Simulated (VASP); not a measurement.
# CaAu5 (F-43m) in VASP: relaxation of the atoms with PBEsol

Aim: the relaxation of the atoms of CaAu5 with PBEsol.

Program: VASP 6.6.1. These are calculated values, not measurements. Logs are shortened: lines on timing, memory, paths and dates and some standing lists are left out, and cuts for length are marked.

### 1 The cell of the first run

It takes space group F-43m (No. 216, cubic). The conventional cell has a = 7.489 Å, b = 7.489 Å, c = 7.489 Å, α = 90.00°, β = 90.00°, γ = 90.00°. Within 4.1 Å of Ca (site symmetry -43m) lie 16 Au at 3.11 to 3.24 Å. Within 4.1 Å of Au (site symmetry -43m) lie 12 Au at 3.10 Å and 4 Ca at 3.24 Å. Au (site symmetry 3m) has 9 Au at 2.64 to 3.10 Å and 3 Ca at 3.11 Å within 3.5 Å.

### 2 Relaxation of the atoms, PBEsol (equal strain along all axes, cell held: -3.0 %)

INCAR reads:

```
SYSTEM = CaAu5
ALGO = Fast
EDIFF = 1E-6
EDIFFG = -0.008
ENCUT = 520
GGA = PS
IBRION = 2
ISIF = 2
ISMEAR = 0
LASPH = .TRUE.
LCHARG = .FALSE.
LREAL = .FALSE.
LWAVE = .FALSE.
NELM = 80
NSW = 60
PREC = Accurate
SIGMA = 0.1
```

KPOINTS reads:

```
k-points
0
G
  8 8 8
  0 0 0
```

POSCAR reads:

```
CaAu5
1.0
    0.0000000000      3.7442634614      3.7442634614
    3.7442634614      0.0000000000      3.7442634614
    3.7442634614      3.7442634614      0.0000000000
Ca Au
1 5
Direct
    0.0000000000      0.0000000000      0.0000000000
    0.7500000000      0.7500000000      0.7500000000
    0.3753009017      0.8740972949      0.3753009017
    0.3753009017      0.3753009017      0.8740972949
    0.3753009017      0.3753009017      0.3753009017
    0.8740972949      0.3753009017      0.3753009017
```

Potentials or basis: VASP PAW PBE potentials, release 64 (Ca_sv, Au).

Command:

```sh
cat potpaw_PBE.64/Ca_sv/POTCAR potpaw_PBE.64/Au/POTCAR > POTCAR
mpirun -np 1 vasp_std > vasp.out
```

OUTCAR:

```text
SYSTEM = CaAu5
   EDIFF = 1E-6
   EDIFFG = -0.008
   ENCUT = 520
   GGA = PS
   IBRION = 2
   ISIF = 2
   ISMEAR = 0
   LASPH = .TRUE.
   LREAL = .FALSE.
   NELM = 80
   NSW = 60
   PREC = Accurate

 ion  position               nearest neighbor table
   1  0.000  0.000  0.000-   3 3.11   5 3.11   6 3.11   5 3.11   6 3.11   3 3.11   5 3.11   3 3.11
                             4 3.11   6 3.11   4 3.11   4 3.11   2 3.24   2 3.24   2 3.24   2 3.24
   2  0.750  0.750  0.750-   3 3.10   4 3.10   5 3.10   4 3.10   5 3.10   6 3.10   3 3.10   5 3.10
                             6 3.10   3 3.10   4 3.10   6 3.10   1 3.24   1 3.24   1 3.24   1 3.24
   3  0.375  0.874  0.375-   4 2.64   5 2.64   6 2.64   4 2.65   5 2.65   6 2.65   2 3.10   2 3.10
                             2 3.10   1 3.11   1 3.11   1 3.11
   4  0.375  0.375  0.874-   3 2.64   5 2.64   6 2.64   5 2.65   3 2.65   6 2.65   2 3.10   2 3.10
                             2 3.10   1 3.11   1 3.11   1 3.11
   5  0.375  0.375  0.375-   3 2.64   4 2.64   6 2.64   4 2.65   3 2.65   6 2.65   2 3.10   2 3.10
                             2 3.10   1 3.11   1 3.11   1 3.11
   6  0.874  0.375  0.375-   3 2.64   4 2.64   5 2.64   5 2.65   4 2.65   3 2.65   2 3.10   2 3.10
                             2 3.10   1 3.11   1 3.11   1 3.11

  LATTYP: Found a face centered cubic cell.
 ALAT       =     7.4885269228

  Lattice vectors:

 A1 = (   0.0000000000,   3.7442634614,   3.7442634614)
 A2 = (   3.7442634614,   0.0000000000,   3.7442634614)
 A3 = (   3.7442634614,   3.7442634614,   0.0000000000)

Analysis of symmetry for initial positions (statically):
=====================================================================
 Subroutine PRICEL returns:
 Original cell was already a primitive cell.

 Routine SETGRP: Setting up the symmetry group for a
 face centered cubic supercell.

 Subroutine GETGRP returns: Found 24 space group operations
 (whereof 24 operations were pure point group operations)
 out of a pool of 48 trial point group operations.

The static configuration has the point symmetry T_d .

Analysis of symmetry for dynamics (positions and initial velocities):
=====================================================================
 Subroutine PRICEL returns:
 Original cell was already a primitive cell.

 Routine SETGRP: Setting up the symmetry group for a
 face centered cubic supercell.

 Subroutine GETGRP returns: Found 24 space group operations
 (whereof 24 operations were pure point group operations)
 out of a pool of 48 trial point group operations.

The dynamic configuration has the point symmetry T_d .

 Subroutine INISYM returns: Found 24 space group operations
 (whereof 24 operations are pure point group operations),
 and found     1 'primitive' translations

----------------------------------------------------------------------------------------

                                     Primitive cell

  volume of cell :     104.9855

  direct lattice vectors                    reciprocal lattice vectors
     0.000000000  3.744263461  3.744263461    -0.133537612  0.133537612  0.133537612
     3.744263461  0.000000000  3.744263461     0.133537612 -0.133537612  0.133537612
     3.744263461  3.744263461  0.000000000     0.133537612  0.133537612 -0.133537612

  length of vectors
     5.295188168  5.295188168  5.295188168     0.231293928  0.231293928  0.231293928

  position of ions in fractional coordinates (direct lattice)
     0.000000000  0.000000000  0.000000000
     0.750000000  0.750000000  0.750000000
     0.375300902  0.874097295  0.375300902
     0.375300902  0.375300902  0.874097295
     0.375300902  0.375300902  0.375300902
     0.874097295  0.375300902  0.375300902

  ion indices of the primitive-cell ions
   primitive index   ion index
                 1           1
                 2           2
                 3           3
                 4           4
                 5           5
                 6           6

----------------------------------------------------------------------------------------

 KPOINTS: k-points

Automatic generation of k-mesh.
 Grid dimensions read from file:
 generate k-points for:    8    8    8

 Generating k-lattice:

  Cartesian coordinates                     Fractional coordinates (reciprocal lattice)
    -0.016692201  0.016692201  0.016692201     0.125000000  0.000000000  0.000000000
     0.016692201 -0.016692201  0.016692201     0.000000000  0.125000000  0.000000000
     0.016692201  0.016692201 -0.016692201     0.000000000  0.000000000  0.125000000

  Length of vectors
     0.028911741  0.028911741  0.028911741

  Shift w.r.t. Gamma in fractional coordinates (k-lattice)
     0.000000000  0.000000000  0.000000000

 Subroutine IBZKPT returns following result:
 ===========================================

 Found     29 irreducible k-points:

 Following reciprocal coordinates:
            Coordinates               Weight
  0.000000  0.000000  0.000000      1.000000
  0.125000  0.000000  0.000000      8.000000
  0.250000  0.000000  0.000000      8.000000
  0.375000  0.000000  0.000000      8.000000
  0.500000  0.000000  0.000000      4.000000
  0.125000  0.125000  0.000000      6.000000
[... 16 lines left out ...]
  0.500000  0.250000  0.125000     48.000000
 -0.375000  0.250000  0.125000     24.000000
 [... further k-points ...]
   k-points           NKPTS =     29   k-points in BZ     NKDIM =     29   number of bands    NBANDS=     39
   number of dos      NEDOS =    301   number of ions     NIONS =      6
   total plane-waves  NPLWV =  64000
   dimension x,y,z NGX =    40 NGY =   40 NGZ =   40
   dimension x,y,z NGXF=    80 NGYF=   80 NGZF=   80
   ions per type =               1   5
   NGX,Y,Z   is equivalent  to a cutoff of  12.56, 12.56, 12.56 a.u.
   NGXF,Y,Z  is equivalent  to a cutoff of  25.12, 25.12, 25.12 a.u.
 SYSTEM =  CaAu5
   PREC   = accura    normal or accurate (medium, high low for compatibility)
   ISTART =      0    job   : 0-new  1-cont  2-samecut
   ICHARG =      2    charge: 1-file 2-atom 10-const
   ISPIN  =      1    spin polarized calculation?
   LNONCOLLINEAR =      F non collinear calculations
   LSORBIT =      F    spin-orbit coupling
   LASPH  =      T    aspherical Exc in radial PAW
   ENCUT  =  520.0 eV  38.22 Ry    6.18 a.u.   9.85  9.85  9.85*2*pi/ulx,y,z
   NELM   =     80;   NELMIN=  2; NELMDL= -5     # of ELM steps
   EDIFF  = 0.1E-05   stopping-criterion for ELM
   LREAL  =      F    real-space projection
   EDIFFG = -.8E-02   stopping-criterion for IOM
   NSW    =     60    number of steps for IOM
   IBRION =      2    ionic relax: 0-MD 1-quasi-New 2-CG
   NFREE  =      1    steps in history (QN), initial steepest desc. (CG)
   ISIF   =      2    stress and relaxation
   ISYM   =      2    0-nonsym 1-usesym 2-fastsym
   POTIM  = 0.5000    time-step for ionic-motion
   TEBEG  =    0.0;   TEEND  =   0.0 temperature during run
   PSTRESS=    0.0 pullay stress
   NELECT =      65.0000    total number of electrons
   NUPDOWN=      -1.0000    fix difference up-down
   EMIN   =  10.00;   EMAX   =-10.00  energy-range for DOS
   EFERMI =   0.00;   METHOD = LEGACY
   ISMEAR =     0;   SIGMA  =   0.10  broadening in eV -4-tet -1-fermi 0-gaus
   EFERMI_NEDOS =   21; number of points for ismear=-14 and -15
   IALGO  =     68    algorithm
   IMIX   =      4    mixing-type and parameters
     AMIX     =   0.40;   BMIX     =  1.00
     AMIX_MAG =   1.60;   BMIX_MAG =  1.00
  volume/ion in A,a.u.               =      17.50       118.08
  Fermi-wavevector in a.u.,A,eV,Ry     =   1.395306  2.636747 26.488906  1.946880
  Thomas-Fermi vector in A             =   2.518771
   LORBIT       =      0    0 simple, 1 ext, 2 COOP (PROOUT), +10 PAW based schemes
   GGA     = PS    functional components
   LHFCALC =     F    Hartree Fock is set to
   AEXX    =    0.0000 exact exchange contribution
   IVDW    =     0    specifies the selected vdW correction
   LEPSILON=     F    determine dielectric tensor
   LRPA    =     F    only Hartree local field effects (RPA)
 conjugate gradient relaxation of ions
 non-spin polarized calculation
 RMM-DIIS sequential band-by-band and
 Gauss-broadening in eV      SIGMA  =   0.10
  energy-cutoff  :      520.00
  volume of cell :      104.99
 maximum number of plane-waves:      2840
   NGX = 19   NGY = 19   NGZ = 19

--------------------------------------- Ionic step        1  -------------------------------------------

 number of electron      65.0000001 magnetization

 Free energy of the ion-electron system (eV)
  ---------------------------------------------------
  ext. energy  EPLUGINS =         0.00000000
  ---------------------------------------------------
  free energy    TOTEN  =       -23.77010662 eV

  energy without entropy =      -23.75996688  energy(sigma->0) =      -23.76503675

------------------------ aborting loop because EDIFF is reached ----------------------------------------

  FORCE on cell =-STRESS in cart. coord.  units (eV):
  Direction    XX          YY          ZZ          XY          YZ          ZX
  --------------------------------------------------------------------------------------
  -------------------------------------------------------------------------------------
  Total        9.3152130      9.3152130      9.3152130     -0.0000000     -0.0000000     -0.0000000
  in kB      142.1589406    142.1589406    142.1589406     -0.0000000     -0.0000000     -0.0000000
  external PRESSURE =     142.1589406 kB  Pullay stress =       0.0000000 kB
[... 65 lines left out ...]
  energy  without entropy=      -23.7599355938  energy(sigma->0) =      -23.76501192

--------------------------------------- Ionic step        3  -------------------------------------------

 number of electron      65.0000001 magnetization

 Free energy of the ion-electron system (eV)
  ---------------------------------------------------
  ext. energy  EPLUGINS =         0.00000000
  ---------------------------------------------------
  free energy    TOTEN  =       -23.77014574 eV

  energy without entropy =      -23.75999872  energy(sigma->0) =      -23.76507223

 E-fermi :   9.0979     XC(G=0): -12.4030

 val. band max:        9.0761655546   @ k =   0.5000   0.2500   0.0000
 cond. band min:       9.1535354282   @ k =   0.1250   0.1250   0.0000
 fundamental gap:      0.0773698736
 Fermi energy:         9.0979043782

 k-point     1 :       0.0000    0.0000    0.0000
  band No.  band energies     occupation
      1     -31.5346      2.00000
      2     -12.7005      2.00000
      3     -12.7005      2.00000
      4     -12.7005      2.00000
      5      -1.5220      2.00000
      6       0.7987      2.00000
[... 997 lines left out ...]
     38      12.6542      0.00000
     39      12.7843      0.00000

 [... further k-points ...]

------------------------ aborting loop because EDIFF is reached ----------------------------------------

  FORCE on cell =-STRESS in cart. coord.  units (eV):
  Direction    XX          YY          ZZ          XY          YZ          ZX
  --------------------------------------------------------------------------------------
  -------------------------------------------------------------------------------------
  Total        9.3066902      9.3066902      9.3066902     -0.0000000     -0.0000000      0.0000000
  in kB      142.0288740    142.0288740    142.0288740     -0.0000000     -0.0000000      0.0000000
  external PRESSURE =     142.0288740 kB  Pullay stress =       0.0000000 kB
[... 21 lines left out ...]
  FREE ENERGIE OF THE ION-ELECTRON SYSTEM (eV)
  ---------------------------------------------------
  free  energy   TOTEN  =       -23.7701457440 eV

  energy  without entropy=      -23.7599987159  energy(sigma->0) =      -23.76507223

 reached required accuracy - stopping structural energy minimisation
```

Wall time 9 min (1 thread of Intel Xeon 8259CL, shared host); peak memory 0.31 GiB.

Results:

```yaml
Free_energy: -23.7701 eV
Energy_gained_by_relaxing: 0.0 meV/atom
Ionic_steps: 3
Pressure_after_relaxing: 14.2 GPa
Band_gap_on_the_k_mesh: zero (an odd number of electrons rules out a gap without spin polarisation)
```

Forces in eV/Å, atoms in the order of the input:
```
Ca   0.000  0.000  0.000
Au   0.000  0.000  0.000
Au  -0.002  0.002 -0.002
Au  -0.002 -0.002  0.002
Au   0.002  0.002  0.002
Au   0.002 -0.002 -0.002
```

Final structure:
```yaml
crystal:
  lattice:
    - [0.00000, 3.74426, 3.74426]
    - [3.74426, 0.00000, 3.74426]
    - [3.74426, 3.74426, 0.00000]
  atoms:
    - { symbol: Ca, position: [0.00000, 0.00000, 0.00000] }
    - { symbol: Au, position: [0.75000, 0.75000, 0.75000] }
    - { symbol: Au, position: [0.37526, 0.87423, 0.37526] }
    - { symbol: Au, position: [0.37526, 0.37526, 0.87423] }
    - { symbol: Au, position: [0.37526, 0.37526, 0.37526] }
    - { symbol: Au, position: [0.87423, 0.37526, 0.37526] }
```

Levels at points of the mesh, in eV from the Fermi level:
```tsv
k point	band 30	band 31	band 32	band 33	band 34	band 35
(0.00, 0.00, 0.00)	-1.55	-0.80	-0.09	-0.09	-0.09	1.93
(0.50, 0.00, 0.00)	-3.06	-1.55	-0.60	0.61	0.61	2.49
(0.50, 0.50, 0.00)	-2.90	-2.86	-1.68	0.38	0.38	1.28
```

Caveat: the cell differs from its parent crystal (equal strain along all axes, cell held: -3.0 %); the PAW data sets were made with another functional, which shifts forces and pressure a little; spin-orbit coupling is left out, which moves the levels of the heavy elements.

The gap in the log of VASP goes by the Fermi energy; the results here count the filled bands.